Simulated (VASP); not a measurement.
# BaZrO3: structure and properties in VASP, part 2 of 2

What structure does BaZrO3 take at this level, and what are its properties? The start cell is built, not measured: it takes the structure of a Materials Project entry for BaRuO3 (space group 221 there), with some of its atoms replaced by other elements, volume scaled by an estimate.

VASP 6.6.1, plane waves and PAW; the level of theory is named at each step.

So far. Step 12 (Volume scan with optPBE-vdW, volume scale 1.04): The run ends at a pressure of -5.47 GPa.

## (13) Volume scan with optPBE-vdW, volume scale 1.06

A prediction first. A parabola through the 6 pressures of evenly scaled cells so far, P = -0.08 -150.7 t +348 t² GPa with t = ln(V/V₁) and V₁ the volume at scale 1, gives -7.68 GPa at t = +0.0583.

Contents of INCAR:

```
SYSTEM = BaZrO3
PREC = Accurate
ENCUT = 520
EDIFF = 1E-06
NELM = 100
ISMEAR = -1
SIGMA = 0.05
LREAL = .FALSE.
ALGO = Normal
GGA = OR
AGGAC = 0
LUSE_VDW = .TRUE.
LASPH = .TRUE.
NBANDS = 26
LORBIT = 11
LWAVE = .FALSE.
LCHARG = .FALSE.
KPAR = 2
ISIF = 2
```

Contents of POSCAR:

```
BaZrO3
1.0
    4.3263155668      0.0000000000      0.0000000000
    0.0000000000      4.3263155668      0.0000000000
    0.0000000000      0.0000000000      4.3263155668
Ba Zr O
1 1 3
Direct
    0.0000000000      0.0000000000      0.0000000000
    0.5000000000      0.5000000000      0.5000000000
    0.5000000000      0.5000000000      0.0000000000
    0.5000000000      0.0000000000      0.5000000000
    0.0000000000      0.5000000000      0.5000000000
```

Contents of KPOINTS:

```
Automatic mesh
0
Gamma
5 5 5
0 0 0
```

Potentials, in the order of the species: Ba_sv, Zr_sv and O (PBE family, release 64).

The run is started by

```sh
mpirun -np 2 vasp_std
```

It took 45 s on 2 MPI ranks of Intel Xeon 6975P-C (Granite Rapids), shared host; peak memory 0.77 GiB.

The pressure falls from -5.47 to -7.76 GPa. The parabola predicted -7.68 GPa, +0.07 GPa off.

## (14) Comparing the runs

Times are for 2 MPI ranks of Intel Xeon 6975P-C (Granite Rapids), shared host. Results by setting:

```tsv
no.	volume scale	energy above the lowest point (meV/atom)	pressure (GPa)	gap on the k-mesh (eV)	time	memory (GiB)
1	0.94	29.44	10.59	3.430	37 s	0.77
2	0.96	12.74	6.639	3.379	36 s	0.77
3	0.98	3.18	3.098	3.327	41 s	0.77
4	1	0	-0.07441	3.275	43 s	0.77
5	1.02	2.59	-2.916	3.224	43 s	0.76
6	1.04	10.32	-5.469	3.172	46 s	0.77
7	1.06	22.67	-7.759	3.121	45 s	0.77
```

## (15) Fit for optPBE-vdW

This step: Birch-Murnaghan fit, optPBE-vdW; plane waves and PAW (VASP 6.6.1).

No new run; the numbers come from the runs before.

Numbers from this step:

| Item | Value |
| --- | --- |
| pressure derivative of the bulk modulus | 4.419 |
| r.m.s. error of the fit | 4.35e-6 eV/atom |
| minimum inside the sampled range | yes |
| bulk modulus | 150.0 GPa |
| equilibrium volume of the fit | 15.29 Å³/atom |

The energy above the fitted minimum by volume:

```tsv
volume (Å³/atom)	energy above the fitted minimum (eV/atom)
14.362	0.0294
14.667	0.0127
14.973	0.00317
15.278	-5.9e-6
15.584	0.00259
15.890	0.0103
16.195	0.0227
```

The fitted volume lies +0.07 % from the relaxed one.

## (16) Independent-particle dielectric function (optPBE-vdW)

This step: optPBE-vdW; plane waves and PAW (Ba_sv, Zr_sv, O) (VASP 6.6.1).

LOPTICS sums transitions from filled to empty bands. The mesh is finer than in the run before. NBANDS is raised for it.

Changes to INCAR since step 13:

```diff
@@ -13,3 +13,3 @@
 LASPH = .TRUE.
-NBANDS = 26
+NBANDS = 60
 LORBIT = 11
@@ -18,2 +18,4 @@
 KPAR = 2
-ISIF = 2
+LOPTICS = .TRUE.
+NEDOS = 1500
+CSHIFT = 0.1
```

Changes to POSCAR since step 13:

```diff
@@ -2,5 +2,5 @@
 1.0
-    4.3263155668      0.0000000000      0.0000000000
-    0.0000000000      4.3263155668      0.0000000000
-    0.0000000000      0.0000000000      4.3263155668
+    4.2430964692      0.0000000000      0.0000000000
+    0.0000000000      4.2430964692      0.0000000000
+    0.0000000000      0.0000000000      4.2430964692
 Ba Zr O
```

Contents of KPOINTS:

```
Automatic mesh
0
Gamma
7 7 7
0 0 0
```

The run is started by

```sh
mpirun -np 2 vasp_std
```

Elapsed: 69 s, on 2 MPI ranks; peak memory 0.85 GiB.

These are independent-particle spectra without excitons or local fields, and fine structure depends on the mesh and on CSHIFT.

This step gave:

```yaml
bands: 60
irreducible_k_points: 20
free_energy_toten: -32.08 eV
fermi_energy: 4.490 eV
pressure: -0.06787 GPa
valence_top_at_k: 0.4286, 0.4286, 0.4286
gap_on_the_k_mesh: 3.230 eV
least_direct_gap_on_the_k_mesh: 3.437 eV
```

The imaginary dielectric function, xx has structure finer than the step of the table below, so its rows give means over 1 eV, whole bins alone (the curve runs from 0 to 25.0 eV). Peaks (eV: height): 4.8: 4.41, 6.1: 7.35, 7.8: 6.88, 9.1: 6.54, 19.0: 3.88.

The imaginary dielectric function, xx by photon energy; means over each step:

```tsv
photon energy (eV)	imaginary dielectric function, xx
1	0.0166
2	0.0421
3	0.154
4	1.24
5	3.90
6	6.18
7	3.78
8	5.30
9	5.51
10	4.36
11	1.71
12	0.881
13	1.05
14	1.16
15	1.21
16	2.08
17	2.85
18	3.45
19	3.27
20	1.40
21	1.19
22	0.717
23	0.592
24	0.558
```

Table of real dielectric function, xx by photon energy:

```tsv
photon energy (eV)	real dielectric function, xx
0.0	4.85
0.5	4.87
1.0	4.93
1.5	5.04
2.0	5.20
2.5	5.46
3.0	5.87
3.5	6.53
4.0	7.31
4.5	8.16
5.0	6.00
5.5	7.03
6.0	4.88
6.5	1.64
7.0	3.76
7.5	4.61
8.0	0.773
8.5	2.39
9.0	1.81
9.5	-0.0241
10.0	-0.807
10.5	-1.87
11.0	-0.791
11.5	-0.420
12.0	0.297
12.5	0.766
13.0	1.32
13.5	1.07
14.0	1.22
14.5	1.45
15.0	2.10
15.5	2.32
16.0	1.75
16.5	2.18
17.0	2.01
17.5	1.51
18.0	0.915
18.5	0.319
19.0	-0.919
19.5	-1.35
20.0	-1.11
20.5	-0.334
21.0	-0.595
21.5	-0.499
22.0	-0.484
22.5	-0.0962
23.0	-0.0288
23.5	0.0784
24.0	0.160
24.5	0.0960
```

The mean of ε2 over directions passes 5 % of its top at 3.47 eV, against a least direct gap of 3.44 eV on this mesh, so absorption sets in close to the direct gap. The indirect gap (3.18 eV in the band run) doesn't show, since phonons are left out.

## (17) Bands along the symmetry lines (optPBE-vdW + SOC)

This step: optPBE-vdW, spin-orbit coupling; plane waves and PAW (Ba_sv, Zr_sv, O) (VASP 6.6.1).

Levels along the symmetry lines show where the bands peak and cross; KPOINTS_OPT computes them in the converged potential. Spin-orbit coupling needs spinors and the noncollinear program, where each band holds one electron.

Changes to INCAR since step 16:

```diff
@@ -13,3 +13,8 @@
 LASPH = .TRUE.
-NBANDS = 60
+LNONCOLLINEAR = .TRUE.
+MAGMOM = 0 0 0 0 0 0 0 0 0 0 0 0 0 0 0
+NBANDS = 52
+GGA_COMPAT = .FALSE.
+LSORBIT = .TRUE.
+LMAXMIX = 4
 LORBIT = 11
@@ -18,4 +23 @@
 KPAR = 2
-LOPTICS = .TRUE.
-NEDOS = 1500
-CSHIFT = 0.1
```

POSCAR is that of step 16.

Contents of KPOINTS:

```
Automatic mesh
0
Gamma
4 4 4
0 0 0
```

Contents of KPOINTS_OPT:

```
Line mode
16
Line-mode
Reciprocal
  0.00000000   0.00000000   0.00000000 GAMMA
  0.00000000   0.50000000   0.00000000 X

  0.00000000   0.50000000   0.00000000 X
  0.50000000   0.50000000   0.00000000 M

  0.50000000   0.50000000   0.00000000 M
  0.00000000   0.00000000   0.00000000 GAMMA

  0.00000000   0.00000000   0.00000000 GAMMA
  0.50000000   0.50000000   0.50000000 R

  0.50000000   0.50000000   0.50000000 R
  0.00000000   0.50000000   0.00000000 X

  0.50000000   0.50000000   0.00000000 M
  0.50000000   0.50000000   0.50000000 R
```

The run is started by

```sh
mpirun -np 2 vasp_ncl
```

Wall time 3.8 min (2 MPI ranks); peak memory 1.2 GiB.

This step gave:

```
bands                             : 52
irreducible k-points              : 10
free energy (TOTEN)               : -32.33 eV
Fermi energy                      : 4.643 eV
pressure                          : -0.06007 GPa
least gap on mesh and path        : 3.138 eV
least direct gap on mesh and path : 3.361 eV
valence top at k                  : 0.5, 0.5, 0.5
```

On-site spin-orbit energy by atom:

```tsv
atom	on-site spin-orbit energy (eV)
Ba1	-0.384
Zr2	-0.133
O3	0.000
O4	0.000
O5	0.000
```

Electronic bands along the path, in eV, zero at the valence-band top; v1 is the highest filled band, c1 the lowest empty one:

```tsv
point	v4	v3	v2	v1	c1	c2	c3	c4
Γ	-0.22	-0.22	-0.22	-0.22	3.14	3.14	3.14	3.14
0.47 of the way	-0.44	-0.44	-0.36	-0.36	3.32	3.32	4.13	4.13
X	-0.54	-0.54	-0.46	-0.46	3.56	3.56	5.44	5.44
0.53 of the way	-0.76	-0.76	-0.39	-0.39	4.62	4.62	5.45	5.45
M	-0.86	-0.86	-0.08	-0.08	5.43	5.43	5.48	5.48
0.47 of the way	-0.66	-0.66	-0.48	-0.48	4.48	4.48	4.54	4.54
Γ	-0.22	-0.22	-0.22	-0.22	3.14	3.14	3.14	3.14
0.47 of the way	-0.68	-0.68	-0.54	-0.54	4.68	4.68	4.73	4.73
R	0.00	0.00	0.00	0.00	5.92	5.92	5.92	5.92
0.53 of the way	-0.59	-0.59	-0.47	-0.47	4.97	4.97	5.65	5.65
X	-0.54	-0.54	-0.46	-0.46	3.56	3.56	5.44	5.44
jump to M	-0.86	-0.86	-0.08	-0.08	5.43	5.43	5.48	5.48
0.53 of the way	-0.43	-0.43	-0.04	-0.04	5.82	5.82	5.84	5.84
R	0.00	0.00	0.00	0.00	5.92	5.92	5.92	5.92
```

Of the projections kept (Ba, Zr, O), the largest for each band there; the rest of the weight can lie on other orbitals:

```tsv
point	v4	v3	v2	v1	c1	c2	c3	c4
Γ	O 0.96	O 0.96	O 0.96	O 0.96	Zr 0.89	Zr 0.89	Zr 0.89	Zr 0.89
X	O 0.95	O 0.95	O 0.95	O 0.95	Zr 1.00	Zr 1.00	Zr 0.79	Zr 0.79
M	O 0.91	O 0.91	O 0.98	O 0.98	Zr 0.73	Zr 0.73	Zr 0.73	Zr 0.73
Γ	O 0.96	O 0.96	O 0.96	O 0.96	Zr 0.89	Zr 0.89	Zr 0.89	Zr 0.89
R	O 1.00	O 1.00	O 1.00	O 1.00	Ba 0.89	Ba 0.89	Ba 0.89	Ba 0.89
X	O 0.95	O 0.95	O 0.95	O 0.95	Zr 1.00	Zr 1.00	Zr 0.79	Zr 0.79
```

The gap moves by -0.04 eV against optPBE-vdW, which ran on another mesh.

On this path the gap is indirect, 3.14 eV, with the valence top at R and the conduction bottom at Γ. The least direct gap is 3.36 eV.

## (18) Outcome

| Property | Result |
| --- | --- |
| relaxed volume | 15.28 Å³/atom |
| relaxed conventional cell a, b, c | 4.243, 4.243, 4.243 Å |
| space group after relaxing, within 0.02 Å | Pm-3m (No. 221) |
| band gap | 3.18 eV, indirect (least direct gap of that run 3.44 eV) |
| gap among the points of the DOS mesh alone, an upper bound | 3.18 eV |
| bulk modulus from the fit | 150 GPa |
| volume from the fit | 15.3 Å³/atom |
| strongest peak of ε2, mean over directions | 6.10 eV |
| ε1 at zero frequency, no local fields, mean | 4.85 |
| band gap (optPBE-vdW + SOC) | 3.14 eV, indirect (least direct gap of that run 3.36 eV) |

In words: With optPBE-vdW, BaZrO3 relaxes to 15.28 Å³/atom in space group Pm-3m (held by the symmetry of the run), has an indirect gap of 3.18 eV and has a bulk modulus of 150 GPa. Bands along the symmetry lines (optPBE-vdW): On this path the gap is indirect, 3.18 eV, with the valence top at R and the conduction bottom at Γ. The least direct gap is 3.44 eV. Bands along the symmetry lines (optPBE-vdW + SOC): On this path the gap is indirect, 3.14 eV, with the valence top at R and the conduction bottom at Γ. The least direct gap is 3.36 eV. Semilocal functionals usually underestimate gaps. No search among competing phases was made. All values are for a static lattice at zero temperature.

Computed beside measured:

| quantity | measured | optPBE-vdW |
| --- | --- | --- |
| lattice constant a (Å) | 4.192 | 4.243 (+1.2 %) |

Measured values from arxiv:cond-mat/0602127 (2006).

**Verdict.** The lattice constant a is off by +1.2 %: fair agreement. The grades are ours: good and fair within 0.7 and 1.5 % for the lattice constant a. Zero-point motion and thermal expansion (measured at up to 300 K) are not in the computed lattice constants. As a rule both would widen the computed cell, so the excess over experiment is if anything larger than shown.

[Lines on the potential files, build, host, timing and source positions are cut from VASP's logs without a mark.]

[Logs are printed without paths, hosts, clocks, repeated set-up lines and the standing remarks that a program may print on its own settings, such as how far it seeks lower states.]

[Hosts, paths, dates, database ids (printed as entryN), source tags and the programs' standing remarks are cut or masked in the printed files.]

[A measured line is paired with the nearest computed mode of its activity, which favours agreement.]

[In band tables of VASP the shares of atoms and orbitals are scaled to a sum of 1 inside the atoms' spheres.]
